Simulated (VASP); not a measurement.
# GaP (F-43m) in VASP: notebook

The runs below take GaP through single point, with LDA.

Program: VASP 6.6.1. These are calculated values, not measurements. Logs are shortened: lines on timing, memory, paths and dates and some standing lists are left out, and cuts for length are marked.

**Experimental background.**

“Stacking defects in GaP nanowires: Electronic structure and optical properties”, 2018, arxiv:1810.01194 quotes, for a bulk crystal of GaP at 10 K: band gap 2.34 eV (indirect).

The runs below are set against these values where they give the same quantity.

## (1) The cell of the first run

The structure is cubic, space group F-43m (No. 216). Conventional cell: a = 5.540 Å, b = 5.540 Å, c = 5.540 Å, α = 90.00°, β = 90.00°, γ = 90.00°. Ga (site symmetry -43m) has 4 P at 2.40 Å within 3.2 Å. Within 3.2 Å of P (site symmetry -43m) lie 4 Ga at 2.40 Å.

## (2) Single point, LDA

File INCAR:

```
ALGO = Normal
EDIFF = 1E-6
ENCUT = 520
ISIF = 2
ISMEAR = 0
LASPH = T
LCHARG = F
LREAL = F
LUSENCCL = F
LWAVE = F
NBANDS = 16
NELM = 60
PREC = Accurate
SIGMA = 0.01
```

File KPOINTS:

```
k-points
0
Gamma
  3 3 3
```

File POSCAR:

```
GaP
1.0
    0.0000000000      2.7699341714      2.7699341714
    2.7699341714      0.0000000000      2.7699341714
    2.7699341714      2.7699341714      0.0000000000
Ga P
1 1
Direct
    0.0000000000      0.0000000000      0.0000000000
    0.7500000000      0.7500000000      0.7500000000
```

Potentials or basis: VASP PAW LDA potentials, release 64 (Ga_d, P).

Launch:

```
cat potpaw_LDA.64/Ga_d/POTCAR potpaw_LDA.64/P/POTCAR > POTCAR
mpirun -np 1 vasp_std > vasp.out
```

OUTCAR:

```text
EDIFF = 1E-6
   ENCUT = 520
   ISIF = 2
   ISMEAR = 0
   LASPH = T
   LREAL = F
   NELM = 60
   PREC = Accurate

 ion  position               nearest neighbor table
   1  0.000  0.000  0.000-   2 2.40   2 2.40   2 2.40   2 2.40
   2  0.750  0.750  0.750-   1 2.40   1 2.40   1 2.40   1 2.40

  LATTYP: Found a face centered cubic cell.
 ALAT       =     5.5398683428

  Lattice vectors:

 A1 = (   0.0000000000,   2.7699341714,   2.7699341714)
 A2 = (   2.7699341714,   0.0000000000,   2.7699341714)
 A3 = (   2.7699341714,   2.7699341714,   0.0000000000)

Analysis of symmetry for initial positions (statically):
=====================================================================
 Subroutine PRICEL returns:
 Original cell was already a primitive cell.

 Routine SETGRP: Setting up the symmetry group for a
 face centered cubic supercell.

 Subroutine GETGRP returns: Found 24 space group operations
 (whereof 24 operations were pure point group operations)
 out of a pool of 48 trial point group operations.

The static configuration has the point symmetry T_d .

Analysis of symmetry for dynamics (positions and initial velocities):
=====================================================================
 Subroutine PRICEL returns:
 Original cell was already a primitive cell.

 Routine SETGRP: Setting up the symmetry group for a
 face centered cubic supercell.

 Subroutine GETGRP returns: Found 24 space group operations
 (whereof 24 operations were pure point group operations)
 out of a pool of 48 trial point group operations.

The dynamic configuration has the point symmetry T_d .

 Subroutine INISYM returns: Found 24 space group operations
 (whereof 24 operations are pure point group operations),
 and found     1 'primitive' translations

----------------------------------------------------------------------------------------

                                     Primitive cell

  volume of cell :      42.5048

  direct lattice vectors                    reciprocal lattice vectors
     0.000000000  2.769934171  2.769934171    -0.180509705  0.180509705  0.180509705
     2.769934171  0.000000000  2.769934171     0.180509705 -0.180509705  0.180509705
     2.769934171  2.769934171  0.000000000     0.180509705  0.180509705 -0.180509705

  length of vectors
     3.917278472  3.917278472  3.917278472     0.312651980  0.312651980  0.312651980

  position of ions in fractional coordinates (direct lattice)
     0.000000000  0.000000000  0.000000000
     0.750000000  0.750000000  0.750000000

  ion indices of the primitive-cell ions
   primitive index   ion index
                 1           1
                 2           2

----------------------------------------------------------------------------------------

 KPOINTS: k-points

Automatic generation of k-mesh.
 Grid dimensions read from file:
 generate k-points for:    3    3    3

 Generating k-lattice:

  Cartesian coordinates                     Fractional coordinates (reciprocal lattice)
    -0.060169902  0.060169902  0.060169902     0.333333333  0.000000000  0.000000000
     0.060169902 -0.060169902  0.060169902     0.000000000  0.333333333  0.000000000
     0.060169902  0.060169902 -0.060169902     0.000000000  0.000000000  0.333333333

  Length of vectors
     0.104217327  0.104217327  0.104217327

  Shift w.r.t. Gamma in fractional coordinates (k-lattice)
     0.000000000  0.000000000  0.000000000

 Subroutine IBZKPT returns following result:
 ===========================================

 Found      4 irreducible k-points:

 Following reciprocal coordinates:
            Coordinates               Weight
  0.000000  0.000000  0.000000      1.000000
  0.333333  0.000000  0.000000      8.000000
  0.333333  0.333333  0.000000      6.000000
 -0.333333  0.333333  0.000000     12.000000
   k-points           NKPTS =      4   k-points in BZ     NKDIM =      4   number of bands    NBANDS=     16
   number of dos      NEDOS =    301   number of ions     NIONS =      2
   total plane-waves  NPLWV =  27000
   dimension x,y,z NGX =    30 NGY =   30 NGZ =   30
   dimension x,y,z NGXF=    60 NGYF=   60 NGZF=   60
   ions per type =               1   1
   NGX,Y,Z   is equivalent  to a cutoff of  12.73, 12.73, 12.73 a.u.
   NGXF,Y,Z  is equivalent  to a cutoff of  25.46, 25.46, 25.46 a.u.
 SYSTEM =  unknown system
   PREC   = accura    normal or accurate (medium, high low for compatibility)
   ISTART =      0    job   : 0-new  1-cont  2-samecut
   ICHARG =      2    charge: 1-file 2-atom 10-const
   ISPIN  =      1    spin polarized calculation?
   LNONCOLLINEAR =      F non collinear calculations
   LSORBIT =      F    spin-orbit coupling
   LASPH  =      T    aspherical Exc in radial PAW
   ENCUT  =  520.0 eV  38.22 Ry    6.18 a.u.   7.28  7.28  7.28*2*pi/ulx,y,z
   NELM   =     60;   NELMIN=  2; NELMDL= -5     # of ELM steps
   EDIFF  = 0.1E-05   stopping-criterion for ELM
   LREAL  =      F    real-space projection
   EDIFFG = 0.1E-04   stopping-criterion for IOM
   NSW    =      0    number of steps for IOM
   IBRION =     -1    ionic relax: 0-MD 1-quasi-New 2-CG
   NFREE  =      0    steps in history (QN), initial steepest desc. (CG)
   ISIF   =      2    stress and relaxation
   ISYM   =      2    0-nonsym 1-usesym 2-fastsym
   POTIM  = 0.5000    time-step for ionic-motion
   TEBEG  =    0.0;   TEEND  =   0.0 temperature during run
   PSTRESS=    0.0 pullay stress
   NELECT =      18.0000    total number of electrons
   NUPDOWN=      -1.0000    fix difference up-down
   EMIN   =  10.00;   EMAX   =-10.00  energy-range for DOS
   EFERMI =   0.00;   METHOD = LEGACY
   ISMEAR =     0;   SIGMA  =   0.01  broadening in eV -4-tet -1-fermi 0-gaus
   EFERMI_NEDOS =   21; number of points for ismear=-14 and -15
   IALGO  =     38    algorithm
   IMIX   =      4    mixing-type and parameters
     AMIX     =   0.40;   BMIX     =  1.00
     AMIX_MAG =   1.60;   BMIX_MAG =  1.00
  volume/ion in A,a.u.               =      21.25       143.42
  Fermi-wavevector in a.u.,A,eV,Ry     =   1.229380  2.323192 20.563515  1.511376
  Thomas-Fermi vector in A             =   2.364270
   LORBIT       =      0    0 simple, 1 ext, 2 COOP (PROOUT), +10 PAW based schemes
   GGA     = CA    functional components
   LHFCALC =     F    Hartree Fock is set to
   AEXX    =    0.0000 exact exchange contribution
   IVDW    =     0    specifies the selected vdW correction
   LEPSILON=     F    determine dielectric tensor
   LRPA    =     F    only Hartree local field effects (RPA)
 non-spin polarized calculation
 Gauss-broadening in eV      SIGMA  =   0.01
  energy-cutoff  :      520.00
  volume of cell :       42.50
 maximum number of plane-waves:      1149
 NGX is ok and might be reduce to    30
   NGX = 15   NGY = 15   NGZ = 15

 number of electron      18.0000011 magnetization

 Free energy of the ion-electron system (eV)
  ---------------------------------------------------
  ext. energy  EPLUGINS =         0.00000000
  ---------------------------------------------------
  free energy    TOTEN  =        -9.87028317 eV

  energy without entropy =       -9.87028317  energy(sigma->0) =       -9.87028317

 E-fermi :   4.1891     XC(G=0):  -9.9140

 val. band max:        4.1452775102   @ k =   0.0000   0.0000   0.0000
 cond. band min:       5.3415554235   @ k =   0.0000   0.0000   0.0000
 fundamental gap:      1.1962779133
 Fermi energy:         4.1890550248

 k-point     1 :       0.0000    0.0000    0.0000
  band No.  band energies     occupation
      1     -10.6230      2.00000
      2     -10.6230      2.00000
      3     -10.6230      2.00000
      4     -10.5425      2.00000
      5     -10.5425      2.00000
      6      -8.0378      2.00000
[... 8 lines left out ...]
     15      13.8004      0.00000
     16      13.8004      0.00000

 k-point     2 :       0.3333    0.0000    0.0000
  band No.  band energies     occupation
      1     -10.6669      2.00000
      2     -10.6063      2.00000
      3     -10.6063      2.00000
      4     -10.5394      2.00000
      5     -10.5394      2.00000
      6      -6.8068      2.00000
[... 8 lines left out ...]
     15      13.5735      0.00000
     16      13.5735      0.00000

 k-point     3 :       0.3333    0.3333    0.0000
  band No.  band energies     occupation
      1     -10.6931      2.00000
      2     -10.5832      2.00000
      3     -10.5832      2.00000
      4     -10.5630      2.00000
      5     -10.5290      2.00000
      6      -6.3610      2.00000
[... 8 lines left out ...]
     15      15.4074      0.00000
     16      17.7880      0.00000

 k-point     4 :      -0.3333    0.3333    0.0000
  band No.  band energies     occupation
      1     -10.6907      2.00000
      2     -10.5917      2.00000
      3     -10.5821      2.00000
      4     -10.5511      2.00000
      5     -10.5366      2.00000
      6      -5.4510      2.00000
[... 8 lines left out ...]
     15      13.5259      0.00000
     16      18.5353      0.00000

------------------------ aborting loop because EDIFF is reached ----------------------------------------

  FORCE on cell =-STRESS in cart. coord.  units (eV):
  Direction    XX          YY          ZZ          XY          YZ          ZX
  --------------------------------------------------------------------------------------
  -------------------------------------------------------------------------------------
  Total       -1.2813208     -1.2813208     -1.2813208     -0.0000000     -0.0000000      0.0000000
  in kB      -48.2981087    -48.2981087    -48.2981087     -0.0000000     -0.0000000      0.0000000
  external PRESSURE =     -48.2981087 kB  Pullay stress =       0.0000000 kB

 VOLUME and BASIS-vectors are now :
 -----------------------------------------------------------------------------
  energy-cutoff  :      520.00
  volume of cell :       42.50
      direct lattice vectors                 reciprocal lattice vectors
     0.000000000  2.769934171  2.769934171    -0.180509705  0.180509705  0.180509705
     2.769934171  0.000000000  2.769934171     0.180509705 -0.180509705  0.180509705
     2.769934171  2.769934171  0.000000000     0.180509705  0.180509705 -0.180509705

 POSITION                                       TOTAL-FORCE (eV/Angst)
 -----------------------------------------------------------------------------------
      0.00000      0.00000      0.00000        -0.000000     -0.000000     -0.000000
      4.15490      4.15490      4.15490         0.000000      0.000000      0.000000
 -----------------------------------------------------------------------------------
    total drift:                                0.000000      0.000000      0.000000

  FREE ENERGIE OF THE ION-ELECTRON SYSTEM (eV)
  ---------------------------------------------------
  free  energy   TOTEN  =        -9.8702831740 eV

  energy  without entropy=       -9.8702831740  energy(sigma->0) =       -9.87028317
```

It took 8 s on 1 × NVIDIA H100 80GB with 1 thread of AMD EPYC 7R13 (Zen 3), shared host; peak memory 1.2 GiB.

What came out:

* Free energy: -9.8703 eV
* Pressure: -4.8 GPa
* Band gap on the k mesh: 1.20 eV, direct

Caveat: the k points lie up to 0.65 Å⁻¹ apart.

## (3) Single point, LDA

This run uses another cell than the first one, of 20.24 Å³/atom, 0.952 times its volume.

File INCAR:

```
  PREC = Accurate
  ENCUT = 520
  EDIFF = 1E-6
  ISMEAR = 0
  SIGMA = 0.01
  LREAL = F
  LASPH = T
  NELM = 80
  ALGO = Normal
  ISIF = 2
  LWAVE = F
  LCHARG = T
  GGA = CA
  LELF = T
  LVHAR = T
  NBANDS = 16
  LUSENCCL = F
```

File KPOINTS:

```
regular mesh
0
Gamma
  5 5 5
```

File POSCAR:

```
GaP
1.0
    0.0000000000      2.7252500000      2.7252500000
    2.7252500000      0.0000000000      2.7252500000
    2.7252500000      2.7252500000      0.0000000000
Ga P
1 1
Direct
    0.0000000000      0.0000000000      0.0000000000
    0.7500000000      0.7500000000      0.7500000000
```

Potentials or basis: VASP PAW LDA potentials, release 64 (Ga_d, P).

Launch:

```
cat potpaw_LDA.64/Ga_d/POTCAR potpaw_LDA.64/P/POTCAR > POTCAR
mpirun -np 1 vasp_std > vasp.out
```

Wall time 16 s (1 × NVIDIA H100 80GB with 1 thread of AMD EPYC 7R13 (Zen 3), shared host); peak memory 1.2 GiB.

The run converged. Its results:

```
Free energy            : -10.3925 eV
Pressure               : -2.6 GPa
Band gap on the k mesh : 1.44 eV, indirect (least direct gap 1.63 eV)
```

Levels at points of the mesh, in eV from the valence-band top:
| k point | band 6 | band 7 | band 8 | band 9 | band 10 | band 11 | band 12 | band 13 |
| --- | --- | --- | --- | --- | --- | --- | --- | --- |
| (0.00, 0.00, 0.00) | -12.51 | 0.00 | 0.00 | 0.00 | 1.63 | 3.78 | 3.78 | 3.78 |

## (4) Against experiment

Step 3. A measured gap of GaP is 2.34 eV (indirect; 10 K; quoted in “Stacking defects in GaP nanowires: Electronic structure and optical properties”, 2018, arxiv:1810.01194); the calculated 1.44 eV misses it by -0.90 eV. Spin-orbit coupling on Ga is left out. The value is that of LDA on a finite k mesh, which can miss the band edges, without temperature or zero-point motion. Semilocal functionals fall short of measured gaps as a rule.
